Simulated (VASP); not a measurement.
# LaZn (Pm-3m) in VASP: a series of runs

Aim: see how the results for LaZn move with the level of theory and the settings. Levels: LDA, BLYP+D3(BJ). Tasks: relaxation of cell and atoms.

All numbers are computed with VASP 6.6.1; they aren't measurements. Logs are shortened: lines on timing, memory, paths and dates and some standing lists are left out, and cuts for length are marked.

**1. The cell of the first run**

The structure is cubic, space group Pm-3m (No. 221). The conventional cell has a = 3.750 Å, b = 3.750 Å, c = 3.750 Å, α = 90.00°, β = 90.00°, γ = 90.00°. Within 4.3 Å of La (site symmetry m-3m) lie 8 Zn at 3.25 Å and 6 La at 3.75 Å. Zn (site symmetry m-3m) has 8 La at 3.25 Å and 6 Zn at 3.75 Å within 4.3 Å.

**2. Relaxation of cell and atoms, LDA**

Input file INCAR:

```
PREC = Accurate ; ENCUT = 500
EDIFF = 1E-7 ; ISMEAR = -1
SIGMA = 0.15 ; LREAL = F
LASPH = T ; NELM = 200
ALGO = Normal ; ISIF = 3
LWAVE = F ; LCHARG = F
IBRION = 2 ; NSW = 80
EDIFFG = -0.05 ; GGA_COMPAT = F
NELMIN = 4 ; LMAXMIX = 6
```

Input file KPOINTS:

```
Automatic mesh
0
Gamma
  9 9 9
```

Input file POSCAR:

```
LaZn
1.0
    3.7500000000      0.0000000000      0.0000000000
    0.0000000000      3.7500000000      0.0000000000
    0.0000000000      0.0000000000      3.7500000000
La Zn
1 1
Direct
    0.5000000000      0.5000000000      0.5000000000
    0.0000000000      0.0000000000      0.0000000000
```

Potentials or basis: VASP PAW LDA potentials, release 64 (La, Zn).

The run is started by

```console
> cat potpaw_LDA.64/La/POTCAR potpaw_LDA.64/Zn/POTCAR > POTCAR
> mpirun -np 1 vasp_std > vasp.out
```

OUTCAR:

```text
PREC = Accurate
   ENCUT = 500
   EDIFF = 1E-7
   ISMEAR = -1
   LREAL = F
   LASPH = T
   NELM = 200
   ISIF = 3
   IBRION = 2
   NSW = 80
   EDIFFG = -0.05
   NELMIN = 4

 ion  position               nearest neighbor table
   1  0.500  0.500  0.500-   2 3.25   2 3.25   2 3.25   2 3.25   2 3.25   2 3.25   2 3.25   2 3.25

   2  0.000  0.000  0.000-   1 3.25   1 3.25   1 3.25   1 3.25   1 3.25   1 3.25   1 3.25   1 3.25

  LATTYP: Found a simple cubic cell.
 ALAT       =     3.7500000000

  Lattice vectors:

 A1 = (   3.7500000000,   0.0000000000,   0.0000000000)
 A2 = (   0.0000000000,   3.7500000000,   0.0000000000)
 A3 = (   0.0000000000,   0.0000000000,   3.7500000000)

Analysis of symmetry for initial positions (statically):
=====================================================================
 Subroutine PRICEL returns:
 Original cell was already a primitive cell.

 Routine SETGRP: Setting up the symmetry group for a
 simple cubic supercell.

 Subroutine GETGRP returns: Found 48 space group operations
 (whereof 48 operations were pure point group operations)
 out of a pool of 48 trial point group operations.

The static configuration has the point symmetry O_h .

Analysis of symmetry for dynamics (positions and initial velocities):
=====================================================================
 Subroutine PRICEL returns:
 Original cell was already a primitive cell.

 Routine SETGRP: Setting up the symmetry group for a
 simple cubic supercell.

 Subroutine GETGRP returns: Found 48 space group operations
 (whereof 48 operations were pure point group operations)
 out of a pool of 48 trial point group operations.

The dynamic configuration has the point symmetry O_h .

 Subroutine INISYM returns: Found 48 space group operations
 (whereof 48 operations are pure point group operations),
 and found     1 'primitive' translations

----------------------------------------------------------------------------------------

                                     Primitive cell

  volume of cell :      52.7344

  direct lattice vectors                    reciprocal lattice vectors
     3.750000000  0.000000000  0.000000000     0.266666667  0.000000000  0.000000000
     0.000000000  3.750000000  0.000000000     0.000000000  0.266666667  0.000000000
     0.000000000  0.000000000  3.750000000     0.000000000  0.000000000  0.266666667

  length of vectors
     3.750000000  3.750000000  3.750000000     0.266666667  0.266666667  0.266666667

  position of ions in fractional coordinates (direct lattice)
     0.500000000  0.500000000  0.500000000
     0.000000000  0.000000000  0.000000000

  ion indices of the primitive-cell ions
   primitive index   ion index
                 1           1
                 2           2

----------------------------------------------------------------------------------------

 KPOINTS: Automatic mesh

Automatic generation of k-mesh.
 Grid dimensions read from file:
 generate k-points for:    9    9    9

 Generating k-lattice:

  Cartesian coordinates                     Fractional coordinates (reciprocal lattice)
     0.029629630  0.000000000  0.000000000     0.111111111  0.000000000  0.000000000
     0.000000000  0.029629630  0.000000000     0.000000000  0.111111111  0.000000000
     0.000000000  0.000000000  0.029629630     0.000000000  0.000000000  0.111111111

  Length of vectors
     0.029629630  0.029629630  0.029629630

  Shift w.r.t. Gamma in fractional coordinates (k-lattice)
     0.000000000  0.000000000  0.000000000

 Subroutine IBZKPT returns following result:
 ===========================================

 Found     35 irreducible k-points:

 Following reciprocal coordinates:
            Coordinates               Weight
  0.000000  0.000000  0.000000      1.000000
  0.111111  0.000000  0.000000      6.000000
  0.222222  0.000000  0.000000      6.000000
  0.333333  0.000000  0.000000      6.000000
  0.444444  0.000000  0.000000      6.000000
  0.111111  0.111111  0.000000     12.000000
[... 16 lines left out ...]
  0.333333  0.333333  0.111111     24.000000
  0.444444  0.333333  0.111111     48.000000
 [... further k-points ...]
   k-points           NKPTS =     35   k-points in BZ     NKDIM =     35   number of bands    NBANDS=     15
   number of dos      NEDOS =    301   number of ions     NIONS =      2
   total plane-waves  NPLWV =  21952
   dimension x,y,z NGX =    28 NGY =   28 NGZ =   28
   dimension x,y,z NGXF=    56 NGYF=   56 NGZF=   56
   ions per type =               1   1
   NGX,Y,Z   is equivalent  to a cutoff of  12.41, 12.41, 12.41 a.u.
   NGXF,Y,Z  is equivalent  to a cutoff of  24.83, 24.83, 24.83 a.u.
 SYSTEM =  unknown system
   PREC   = accura    normal or accurate (medium, high low for compatibility)
   ISTART =      0    job   : 0-new  1-cont  2-samecut
   ICHARG =      2    charge: 1-file 2-atom 10-const
   ISPIN  =      1    spin polarized calculation?
   LNONCOLLINEAR =      F non collinear calculations
   LSORBIT =      F    spin-orbit coupling
   LASPH  =      T    aspherical Exc in radial PAW
   ENCUT  =  500.0 eV  36.75 Ry    6.06 a.u.   6.84  6.84  6.84*2*pi/ulx,y,z
   NELM   =    200;   NELMIN=  4; NELMDL= -5     # of ELM steps
   EDIFF  = 0.1E-06   stopping-criterion for ELM
   LREAL  =      F    real-space projection
   EDIFFG = -.5E-01   stopping-criterion for IOM
   NSW    =     80    number of steps for IOM
   IBRION =      2    ionic relax: 0-MD 1-quasi-New 2-CG
   NFREE  =      1    steps in history (QN), initial steepest desc. (CG)
   ISIF   =      3    stress and relaxation
   ISYM   =      2    0-nonsym 1-usesym 2-fastsym
   POTIM  = 0.5000    time-step for ionic-motion
   TEBEG  =    0.0;   TEEND  =   0.0 temperature during run
   PSTRESS=    0.0 pullay stress
   NELECT =      23.0000    total number of electrons
   NUPDOWN=      -1.0000    fix difference up-down
   EMIN   =  10.00;   EMAX   =-10.00  energy-range for DOS
   EFERMI =   0.00;   METHOD = LEGACY
   ISMEAR =    -1;   SIGMA  =   0.15  broadening in eV -4-tet -1-fermi 0-gaus
   EFERMI_NEDOS =   21; number of points for ismear=-14 and -15
   IALGO  =     38    algorithm
   IMIX   =      4    mixing-type and parameters
     AMIX     =   0.40;   BMIX     =  1.00
     AMIX_MAG =   1.60;   BMIX_MAG =  1.00
  volume/ion in A,a.u.               =      26.37       177.93
  Fermi-wavevector in a.u.,A,eV,Ry     =   1.241517  2.346128 20.971553  1.541366
  Thomas-Fermi vector in A             =   2.375912
   LORBIT       =      0    0 simple, 1 ext, 2 COOP (PROOUT), +10 PAW based schemes
   GGA     = CA    functional components
   LHFCALC =     F    Hartree Fock is set to
   AEXX    =    0.0000 exact exchange contribution
   IVDW    =     0    specifies the selected vdW correction
   LEPSILON=     F    determine dielectric tensor
   LRPA    =     F    only Hartree local field effects (RPA)
 conjugate gradient relaxation of ions
 non-spin polarized calculation
  energy-cutoff  :      500.00
  volume of cell :       52.73
 maximum number of plane-waves:      1357
 NGX is ok and might be reduce to    28
   NGX = 13   NGY = 13   NGZ = 13

--------------------------------------- Ionic step        1  -------------------------------------------

 number of electron      23.0000032 magnetization

 Free energy of the ion-electron system (eV)
  ---------------------------------------------------
  ext. energy  EPLUGINS =         0.00000000
  ---------------------------------------------------
  free energy    TOTEN  =        -8.01038939 eV

  energy without entropy =       -7.85539334  energy(sigma->0) =       -7.93289136

------------------------ aborting loop because EDIFF is reached ----------------------------------------

  FORCE on cell =-STRESS in cart. coord.  units (eV):
  Direction    XX          YY          ZZ          XY          YZ          ZX
  --------------------------------------------------------------------------------------
  -------------------------------------------------------------------------------------
  Total       -1.2740655     -1.2740655     -1.2740655      0.0000000      0.0000000     -0.0000000
  in kB      -38.7086943    -38.7086943    -38.7086943      0.0000000      0.0000000     -0.0000000
  external PRESSURE =     -38.7086943 kB  Pullay stress =       0.0000000 kB
[... 57 lines left out ...]
  energy  without entropy=       -7.9151245935  energy(sigma->0) =       -7.98802788

--------------------------------------- Ionic step        3  -------------------------------------------

 number of electron      22.9999977 magnetization

 Free energy of the ion-electron system (eV)
  ---------------------------------------------------
  ext. energy  EPLUGINS =         0.00000000
  ---------------------------------------------------
  free energy    TOTEN  =        -8.06257405 eV

  energy without entropy =       -7.91553166  energy(sigma->0) =       -7.98905286

 E-fermi :   6.7241     XC(G=0): -10.7342

 val. band max:        6.7139246250   @ k =   0.2222   0.2222   0.2222
 cond. band min:       6.7315057792   @ k =   0.4444   0.2222   0.1111
 fundamental gap:      0.0175811542
 Fermi energy:         6.7240736989

 k-point     1 :       0.0000    0.0000    0.0000
  band No.  band energies     occupation
      1     -25.7904      2.00000
      2      -9.1208      2.00000
      3      -9.1208      2.00000
      4      -9.1208      2.00000
      5      -0.5459      2.00000
      6      -0.5459      2.00000
      7      -0.3766      2.00000
      8      -0.3766      2.00000
      9      -0.3766      2.00000
     10       0.4957      2.00000
     11       6.2615      1.91244
     12       6.2615      1.91244
     13       8.5365      0.00001
     14       8.5365      0.00001
     15       8.5365      0.00001
[... 397 lines left out ...]
 k-point    24 :       0.4444    0.3333    0.1111
  band No.  band energies     occupation
      1     -25.6184      2.00000
      2      -9.9969      2.00000
      3      -9.7533      2.00000
      4      -9.0636      2.00000
      5      -0.4774      2.00000
      6      -0.4519      2.00000
      7      -0.4311      2.00000
      8      -0.4072      2.00000
      9      -0.2762      2.00000
     10       2.6299      2.00000
     11       5.9650      1.98740
     12       6.7123      1.03926
     13       7.8953      0.00081
     14       8.4444      0.00002
     15       8.5425      0.00001

 [... further k-points ...]

------------------------ aborting loop because EDIFF is reached ----------------------------------------

  FORCE on cell =-STRESS in cart. coord.  units (eV):
  Direction    XX          YY          ZZ          XY          YZ          ZX
  --------------------------------------------------------------------------------------
  -------------------------------------------------------------------------------------
  Total       -0.0017070     -0.0017070     -0.0017070     -0.0000000      0.0000000      0.0000000
  in kB       -0.0561856     -0.0561856     -0.0561856     -0.0000000      0.0000000      0.0000000
  external PRESSURE =      -0.0561856 kB  Pullay stress =       0.0000000 kB
[... 17 lines left out ...]
  FREE ENERGIE OF THE ION-ELECTRON SYSTEM (eV)
  ---------------------------------------------------
  free  energy   TOTEN  =        -8.0625740536 eV

  energy  without entropy=       -7.9155316570  energy(sigma->0) =       -7.98905286

 reached required accuracy - stopping structural energy minimisation
```

Run time: 58 s. Hardware: 1 thread of Intel Xeon (Emerald Rapids), shared host; peak memory 0.18 GiB.

Results:

```
Free energy                           : -8.0626 eV
Relaxed volume                        : 24.34 Å³/atom
Relaxed cell                          : a = 3.651 Å, b = 3.651 Å, c = 3.651 Å, α = 90.00°, β = 90.00°, γ = 90.00°
Space group after relaxing (to 0.1 Å) : Pm-3m (No. 221)
Energy gained by relaxing             : 26.1 meV/atom
Ionic steps                           : 3
Pressure after relaxing               : 0.0 GPa
Band gap on the k mesh                : zero (an odd number of electrons rules out a gap without spin polarisation)
```

The path:
| step | energy change (eV) | largest force (eV/Å) | pressure (GPa) | volume (Å³) |
| --- | --- | --- | --- | --- |
| 1 | 0.0000 | 0.0000 | -3.87 | 52.73 |
| 2 | -0.0505 | 0.0000 | 0.79 | 48.02 |
| 3 | -0.0522 | 0.0000 | -0.01 | 48.68 |

Final structure:
```yaml
crystal:
  lattice:
    - [3.65120, 0.00000, 0.00000]
    - [0.00000, 3.65120, 0.00000]
    - [0.00000, 0.00000, 3.65120]
  atoms:
    - { symbol: La, position: [0.50000, 0.50000, 0.50000] }
    - { symbol: Zn, position: [0.00000, 0.00000, 0.00000] }
```

Levels at points of the mesh, in eV from the Fermi level:
| k point | band 10 | band 11 | band 12 | band 13 | band 14 | band 15 |
| --- | --- | --- | --- | --- | --- | --- |
| (0.00, 0.00, 0.00) | -6.23 | -0.46 | -0.46 | 1.81 | 1.81 | 1.81 |

Caveat: spin-orbit coupling is left out, which moves the levels of the heavy elements.

**3. Relaxation of cell and atoms, BLYP+D3(BJ)**

Input file INCAR:

```
SYSTEM = LaZn
  PREC = Accurate
  ENCUT = 500
  EDIFF = 1E-7
  ISMEAR = -1
  SIGMA = 0.15
  LREAL = .False.
  LASPH = .True.
  NELM = 200
  ALGO = Normal
  ISIF = 3
  LWAVE = .False.
  LCHARG = .False.
  GGA = B5
  ALDAX = 1.0
  AGGAX = 1.0
  AGGAC = 1.0
  ALDAC = 0.0
  IVDW = 12
  IBRION = 2
  NSW = 80
  EDIFFG = -0.05
  VDW_S6 = 1.0
  VDW_S8 = 2.6996
  VDW_A1 = 0.4298
  VDW_A2 = 4.2359
  GGA_COMPAT = .False.
  NELMIN = 4
  LMAXMIX = 6
```

Input file KPOINTS:

```
Automatic mesh
0
Gamma
  9 9 9
  0 0 0
```

POSCAR is that of step 2.

Potentials or basis: VASP PAW PBE potentials, release 64 (La, Zn).

The run is started by

```console
> cat potpaw_PBE.64/La/POTCAR potpaw_PBE.64/Zn/POTCAR > POTCAR
> mpirun -np 1 vasp_std > vasp.out
```

OUTCAR:

```text
SYSTEM = LaZn
   PREC = Accurate
   ENCUT = 500
   EDIFF = 1E-7
   ISMEAR = -1
   LREAL = .False.
   LASPH = .True.
   NELM = 200
   ISIF = 3
   GGA = B5
   IVDW = 12
   IBRION = 2
   NSW = 80
   EDIFFG = -0.05
   NELMIN = 4
 IVDW          = 12

 ion  position               nearest neighbor table
   1  0.500  0.500  0.500-   2 3.25   2 3.25   2 3.25   2 3.25   2 3.25   2 3.25   2 3.25   2 3.25

   2  0.000  0.000  0.000-   1 3.25   1 3.25   1 3.25   1 3.25   1 3.25   1 3.25   1 3.25   1 3.25
[... 677 lines left out ...]

 Edisp (eV)   -1.98179

 E8    (eV) :    -1.5585

  FORCE on cell =-STRESS in cart. coord.  units (eV):
  Direction    XX          YY          ZZ          XY          YZ          ZX
  --------------------------------------------------------------------------------------
  -------------------------------------------------------------------------------------
  Total       0.08445     0.08445     0.08445     0.00000    -0.00000     0.00000
  in kB       2.68086     2.68086     2.68086     0.00000    -0.00000     0.00000
  external pressure =        2.68 kB  Pullay stress =        0.00 kB

 VOLUME and BASIS-vectors are now :
 -----------------------------------------------------------------------------
  energy-cutoff  :      500.00
  volume of cell :       50.47
      direct lattice vectors                 reciprocal lattice vectors
     3.695579500 -0.000000000  0.000000000     0.270593556  0.000000000 -0.000000000
    -0.000000000  3.695579500  0.000000000     0.000000000  0.270593556  0.000000000
     0.000000000 -0.000000000  3.695579500    -0.000000000 -0.000000000  0.270593556

 POSITION                                       TOTAL-FORCE (eV/Angst)
 -----------------------------------------------------------------------------------
      1.84779      1.84779      1.84779        -0.000000     -0.000000      0.000000
      0.00000      0.00000      0.00000         0.000000      0.000000      0.000000
 -----------------------------------------------------------------------------------
    total drift:                               -0.000000      0.000000      0.000000

  FREE ENERGIE OF THE ION-ELECTRON SYSTEM (eV)
  ---------------------------------------------------
  free  energy   TOTEN  =        -7.0496063489 eV

  energy  without entropy=       -6.8960435722  energy(sigma->0) =       -6.97282496

 reached required accuracy - stopping structural energy minimisation
```

OSZICAR:

```text
N       E                     dE             d eps       ncg     rms          rms(c)
DAV:   1     0.178590696171E+03    0.17859E+03   -0.96818E+03  1050   0.228E+03
DAV:   2     0.188047741885E+02   -0.15979E+03   -0.15845E+03  1467   0.326E+02
DAV:   3    -0.395337225688E+01   -0.22758E+02   -0.22028E+02  1742   0.143E+02
DAV:   4    -0.527400583607E+01   -0.13206E+01   -0.12418E+01  1921   0.249E+01
[... 20 lines left out ...]
DAV:   7    -0.506781515474E+01   -0.16062E-04   -0.23267E-04  1905   0.114E-01    0.178E-02
DAV:   8    -0.506783728765E+01   -0.22133E-04   -0.23590E-04  1509   0.153E-01    0.217E-02
DAV:   9    -0.506781681275E+01    0.20475E-04   -0.10350E-04  1940   0.114E-01    0.444E-03
DAV:  10    -0.506781736826E+01   -0.55551E-06   -0.10024E-05  1660   0.160E-02    0.112E-03
DAV:  11    -0.506781740500E+01   -0.36743E-07   -0.98100E-07  1789   0.697E-03
   2 F= -.70496063E+01 E0= -.69728250E+01  d E =-.114588E-01
```

Wall time 97 s (1 thread of Intel Xeon 8481C, shared host); peak memory 0.2 GiB.

What came out:

| Property | Result |
| --- | --- |
| Free energy | -7.0496 eV |
| Relaxed volume | 25.24 Å³/atom |
| Relaxed cell | a = 3.696 Å, b = 3.696 Å, c = 3.696 Å, α = 90.00°, β = 90.00°, γ = 90.00° |
| Space group after relaxing (to 0.1 Å) | Pm-3m (No. 221) |
| Energy gained by relaxing | 5.7 meV/atom |
| Ionic steps | 2 |
| Pressure after relaxing | 0.3 GPa |
| Band gap on the k mesh | zero (an odd number of electrons rules out a gap without spin polarisation) |
| Dispersion energy per atom | -0.991 eV |

Step by step:
```tsv
step	energy change (eV)	largest force (eV/Å)	pressure (GPa)	volume (Å³)
1	0.0000	0.0000	-1.83	52.73
2	-0.0115	0.0000	0.27	50.47
```

Final structure:
```
La Zn
1.0
     3.69558    0.00000    0.00000
     0.00000    3.69558    0.00000
     0.00000    0.00000    3.69558
La Zn
1 1
Direct
  0.50000 0.50000 0.50000
  0.00000 0.00000 0.00000
```

Levels at points of the mesh, in eV from the Fermi level:
| k point | band 10 | band 11 | band 12 | band 13 | band 14 | band 15 |
| --- | --- | --- | --- | --- | --- | --- |
| (0.00, 0.00, 0.00) | -6.16 | -0.40 | -0.40 | 1.65 | 1.65 | 1.65 |

Caveat: the PAW data sets were made with another functional, which shifts forces and pressure a little; spin-orbit coupling is left out, which moves the levels of the heavy elements.
